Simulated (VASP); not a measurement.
# ZnIn3 (Fm-3m) in VASP: notebook, part 2 of 2

VASP 6.6.1.

**4. Single point, r2SCAN**

POSCAR reads:

```
ZnIn3
1.0
    0.0000000000      3.6907310000      3.6907310000
    3.6907310000      0.0000000000      3.6907310000
    3.6907310000      3.6907310000      0.0000000000
Zn In
1 3
Direct
    0.0000000000      0.0000000000      0.0000000000
    0.2500000000      0.2500000000      0.2500000000
    0.7500000000      0.7500000000      0.7500000000
    0.5000000000      0.5000000000      0.5000000000
```

INCAR.step1 reads:

```
ALGO = Normal ; EDIFF = 1E-5
ENCUT = 550 ; GGA = PE
GGA_COMPAT = F ; ISMEAR = 1
LASPH = T ; LCHARG = F
LREAL = F ; LWAVE = T
NBANDS = 34 ; NELM = 120
PREC = Accurate ; SIGMA = 0.1
```

INCAR.step2 reads:

```
ALGO = Normal ; EDIFF = 1E-6
ENCUT = 550 ; GGA_COMPAT = F
ISIF = 2 ; ISMEAR = 1
ISTART = 1 ; LASPH = T
LCHARG = F ; LMIXTAU = T
LREAL = F ; LWAVE = F
METAGGA = R2SCAN ; NBANDS = 34
NELM = 120 ; PREC = Accurate
SIGMA = 0.1
```

KPOINTS reads:

```
k-points
0
Gamma
  4 4 4
```

Potentials or basis: VASP PAW PBE potentials, release 64 (Zn, In_d).

Started as:

```
$ cat potpaw_PBE.64/Zn/POTCAR potpaw_PBE.64/In_d/POTCAR > POTCAR
$ cp INCAR.step1 INCAR
$ mpirun -np 1 vasp_std > vasp.out
$ cp INCAR.step2 INCAR
$ mpirun -np 1 vasp_std > vasp.out
```

OUTCAR:

```text
EDIFF = 1E-6
   ENCUT = 550
   ISIF = 2
   ISMEAR = 1
   ISTART = 1
   LASPH = T
   LREAL = F
   METAGGA = R2SCAN
   NELM = 120
   PREC = Accurate

 ion  position               nearest neighbor table
   1  0.000  0.000  0.000-   3 3.20   2 3.20   3 3.20   2 3.20   3 3.20   3 3.20   2 3.20   2 3.20

   2  0.250  0.250  0.250-   1 3.20   1 3.20   4 3.20   4 3.20   1 3.20   1 3.20   4 3.20   4 3.20
                             3 3.69   3 3.69   3 3.69   3 3.69   3 3.69   3 3.69
   3  0.750  0.750  0.750-   4 3.20   1 3.20   4 3.20   1 3.20   4 3.20   4 3.20   1 3.20   1 3.20
                             2 3.69   2 3.69   2 3.69   2 3.69   2 3.69   2 3.69
   4  0.500  0.500  0.500-   2 3.20   2 3.20   3 3.20   3 3.20   2 3.20   2 3.20   3 3.20   3 3.20

  LATTYP: Found a face centered cubic cell.
 ALAT       =     7.3814620000

  Lattice vectors:

 A1 = (   0.0000000000,   3.6907310000,   3.6907310000)
 A2 = (   3.6907310000,   0.0000000000,   3.6907310000)
 A3 = (   3.6907310000,   3.6907310000,   0.0000000000)

Analysis of symmetry for initial positions (statically):
=====================================================================
 Subroutine PRICEL returns:
 Original cell was already a primitive cell.

 Routine SETGRP: Setting up the symmetry group for a
 face centered cubic supercell.

 Subroutine GETGRP returns: Found 48 space group operations
 (whereof 48 operations were pure point group operations)
 out of a pool of 48 trial point group operations.

The static configuration has the point symmetry O_h .

Analysis of symmetry for dynamics (positions and initial velocities):
=====================================================================
 Subroutine PRICEL returns:
 Original cell was already a primitive cell.

 Routine SETGRP: Setting up the symmetry group for a
 face centered cubic supercell.

 Subroutine GETGRP returns: Found 48 space group operations
 (whereof 48 operations were pure point group operations)
 out of a pool of 48 trial point group operations.

The dynamic configuration has the point symmetry O_h .

 Subroutine INISYM returns: Found 48 space group operations
 (whereof 48 operations are pure point group operations),
 and found     1 'primitive' translations

----------------------------------------------------------------------------------------

                                     Primitive cell

  volume of cell :     100.5466

  direct lattice vectors                    reciprocal lattice vectors
     0.000000000  3.690731000  3.690731000    -0.135474517  0.135474517  0.135474517
     3.690731000  0.000000000  3.690731000     0.135474517 -0.135474517  0.135474517
     3.690731000  3.690731000  0.000000000     0.135474517  0.135474517 -0.135474517

  length of vectors
     5.219481835  5.219481835  5.219481835     0.234648747  0.234648747  0.234648747

  position of ions in fractional coordinates (direct lattice)
     0.000000000  0.000000000  0.000000000
     0.250000000  0.250000000  0.250000000
     0.750000000  0.750000000  0.750000000
     0.500000000  0.500000000  0.500000000

  ion indices of the primitive-cell ions
   primitive index   ion index
                 1           1
                 2           2
[... 23 lines left out ...]

 Subroutine IBZKPT returns following result:
 ===========================================

 Found      8 irreducible k-points:

 Following reciprocal coordinates:
            Coordinates               Weight
  0.000000  0.000000  0.000000      1.000000
  0.250000  0.000000  0.000000      8.000000
  0.500000  0.000000  0.000000      4.000000
  0.250000  0.250000  0.000000      6.000000
  0.500000  0.250000  0.000000     24.000000
 -0.250000  0.250000  0.000000     12.000000
  0.500000  0.500000  0.000000      3.000000
 -0.250000  0.500000  0.250000      6.000000
   k-points           NKPTS =      8   k-points in BZ     NKDIM =      8   number of bands    NBANDS=     34
   number of dos      NEDOS =    301   number of ions     NIONS =      4
   total plane-waves  NPLWV =  64000
   dimension x,y,z NGX =    40 NGY =   40 NGZ =   40
   dimension x,y,z NGXF=    80 NGYF=   80 NGZF=   80
   ions per type =               1   3
   NGX,Y,Z   is equivalent  to a cutoff of  12.74, 12.74, 12.74 a.u.
   NGXF,Y,Z  is equivalent  to a cutoff of  25.48, 25.48, 25.48 a.u.
 SYSTEM =  unknown system
   PREC   = accura    normal or accurate (medium, high low for compatibility)
   ISTART =      1    job   : 0-new  1-cont  2-samecut
   ICHARG =      0    charge: 1-file 2-atom 10-const
   ISPIN  =      1    spin polarized calculation?
   LNONCOLLINEAR =      F non collinear calculations
   LSORBIT =      F    spin-orbit coupling
   LASPH  =      T    aspherical Exc in radial PAW
   ENCUT  =  550.0 eV  40.42 Ry    6.36 a.u.   9.98  9.98  9.98*2*pi/ulx,y,z
   NELM   =    120;   NELMIN=  2; NELMDL=  0     # of ELM steps
   EDIFF  = 0.1E-05   stopping-criterion for ELM
   LREAL  =      F    real-space projection
   EDIFFG = 0.1E-04   stopping-criterion for IOM
   NSW    =      0    number of steps for IOM
   IBRION =     -1    ionic relax: 0-MD 1-quasi-New 2-CG
   NFREE  =      0    steps in history (QN), initial steepest desc. (CG)
   ISIF   =      2    stress and relaxation
   ISYM   =      2    0-nonsym 1-usesym 2-fastsym
   POTIM  = 0.5000    time-step for ionic-motion
   TEBEG  =    0.0;   TEEND  =   0.0 temperature during run
   PSTRESS=    0.0 pullay stress
   NELECT =      51.0000    total number of electrons
   NUPDOWN=      -1.0000    fix difference up-down
   EMIN   =  10.00;   EMAX   =-10.00  energy-range for DOS
   EFERMI =   0.00;   METHOD = LEGACY
   ISMEAR =     1;   SIGMA  =   0.10  broadening in eV -4-tet -1-fermi 0-gaus
   EFERMI_NEDOS =   21; number of points for ismear=-14 and -15
   IALGO  =     38    algorithm
   IMIX   =      4    mixing-type and parameters
     AMIX     =   0.40;   BMIX     =  1.00
     AMIX_MAG =   1.60;   BMIX_MAG =  1.00
  volume/ion in A,a.u.               =      25.14       169.63
  Fermi-wavevector in a.u.,A,eV,Ry     =   1.305597  2.467221 23.192269  1.704584
  Thomas-Fermi vector in A             =   2.436455
   LORBIT       =      0    0 simple, 1 ext, 2 COOP (PROOUT), +10 PAW based schemes
   METAGGA = R2SCAN    functional components
   LHFCALC =     F    Hartree Fock is set to
   AEXX    =    0.0000 exact exchange contribution
   IVDW    =     0    specifies the selected vdW correction
   LEPSILON=     F    determine dielectric tensor
   LRPA    =     F    only Hartree local field effects (RPA)
 non-spin polarized calculation
 Methfessel and Paxton  Order N= 1 SIGMA  =   0.10
  energy-cutoff  :      550.00
  volume of cell :      100.55
 maximum number of plane-waves:      2954
   NGX = 19   NGY = 19   NGZ = 19

 number of electron      51.0000015 magnetization

 Free energy of the ion-electron system (eV)
  ---------------------------------------------------
  ext. energy  EPLUGINS =         0.00000000
  ---------------------------------------------------
  free energy    TOTEN  =       -76.00676709 eV

  energy without entropy =      -76.00044648  energy(sigma->0) =      -76.00466022

 E-fermi :   6.5362     XC(G=0): -10.9771

 val. band max:        6.4107104609   @ k =   0.0000   0.0000   0.0000
 cond. band min:       6.5548505763   @ k =   0.5000   0.2500   0.0000
 fundamental gap:      0.1441401155
 Fermi energy:         6.5361545199

 k-point     1 :       0.0000    0.0000    0.0000
  band No.  band energies     occupation
      1      -9.3066      2.00000
      2      -9.3066      2.00000
      3      -9.2815      2.00000
      4      -9.2815      2.00000
      5      -9.2815      2.00000
      6      -9.1376      2.00000
[... 285 lines left out ...]
     33      13.4913      0.00000
     34      13.6638      0.00000

------------------------ aborting loop because EDIFF is reached ----------------------------------------

  FORCE on cell =-STRESS in cart. coord.  units (eV):
  Direction    XX          YY          ZZ          XY          YZ          ZX
  --------------------------------------------------------------------------------------
  -------------------------------------------------------------------------------------
  Total       -1.6213407     -1.6213407     -1.6213407     -0.0000000     -0.0000000     -0.0000000
  in kB      -25.8355490    -25.8355490    -25.8355490     -0.0000000     -0.0000000     -0.0000000
  external PRESSURE =     -25.8355490 kB  Pullay stress =       0.0000000 kB

 VOLUME and BASIS-vectors are now :
 -----------------------------------------------------------------------------
  energy-cutoff  :      550.00
  volume of cell :      100.55
      direct lattice vectors                 reciprocal lattice vectors
     0.000000000  3.690731000  3.690731000    -0.135474517  0.135474517  0.135474517
     3.690731000  0.000000000  3.690731000     0.135474517 -0.135474517  0.135474517
     3.690731000  3.690731000  0.000000000     0.135474517  0.135474517 -0.135474517

 POSITION                                       TOTAL-FORCE (eV/Angst)
 -----------------------------------------------------------------------------------
      0.00000      0.00000      0.00000        -0.000000      0.000000      0.000000
      1.84537      1.84537      1.84537         0.000000      0.000000      0.000000
      5.53610      5.53610      5.53610        -0.000000     -0.000000     -0.000000
      3.69073      3.69073      3.69073        -0.000000      0.000000      0.000000
 -----------------------------------------------------------------------------------
    total drift:                               -0.000000      0.000000      0.000000

  FREE ENERGIE OF THE ION-ELECTRON SYSTEM (eV)
  ---------------------------------------------------
  free  energy   TOTEN  =       -76.0067670897 eV

  energy  without entropy=      -76.0004464815  energy(sigma->0) =      -76.00466022
```

Run time: 2.9 min. Hardware: 1 thread of Intel Xeon 8481C, shared host; peak memory 0.27 GiB.

What came out:

- Free energy: -76.0068 eV
- Pressure: -2.6 GPa
- Band gap on the k mesh: zero (an odd number of electrons rules out a gap without spin polarisation)

Levels at points of the mesh, in eV from the Fermi level:
| k point | band 22 | band 23 | band 24 | band 25 | band 26 | band 27 | band 28 | band 29 | band 30 | band 31 |
| --- | --- | --- | --- | --- | --- | --- | --- | --- | --- | --- |
| (0.00, 0.00, 0.00) | -2.41 | -1.83 | -0.13 | -0.13 | -0.13 | 0.12 | 0.12 | 0.12 | 1.47 | 1.47 |
| (0.50, 0.00, 0.00) | -7.30 | -2.61 | -1.87 | -1.18 | -1.18 | -0.63 | -0.63 | 3.61 | 3.94 | 5.33 |
| (0.50, 0.50, 0.00) | -6.81 | -4.21 | -3.52 | -3.52 | -3.51 | 4.74 | 4.74 | 5.04 | 5.04 | 5.26 |

Caveat: the k points lie up to 0.37 Å⁻¹ apart, too coarse for converged energies and pressures of a metal; the PAW data sets were made with another functional, which shifts forces and pressure a little; spin-orbit coupling is left out, which moves the levels of the heavy elements.

**5. Summary**

| k mesh | gap on the mesh (eV) | pressure (GPa) |
| --- | --- | --- |
| 5 × 5 × 5 | none | -1.8 |
| 3 × 3 × 3 | none | -1.8 |
| 4 × 4 × 4 | none | -2.6 |

Alike in all rows: task single point; level r2SCAN; potentials or basis VASP PAW PBE potentials, release 64 (Zn, In_d); no spin polarisation; cell as given; cutoff (eV) 550; smearing methfessel-paxton 0.1 eV.

Caveats: some runs use coarse meshes; the PAW data sets were made with another functional, which shifts forces and pressure a little; spin-orbit coupling is left out, which moves the levels of the heavy elements.

Absolute energies hang on the potentials; compare differences alone.

The gap in the log of VASP goes by the Fermi energy; the results here count the filled bands.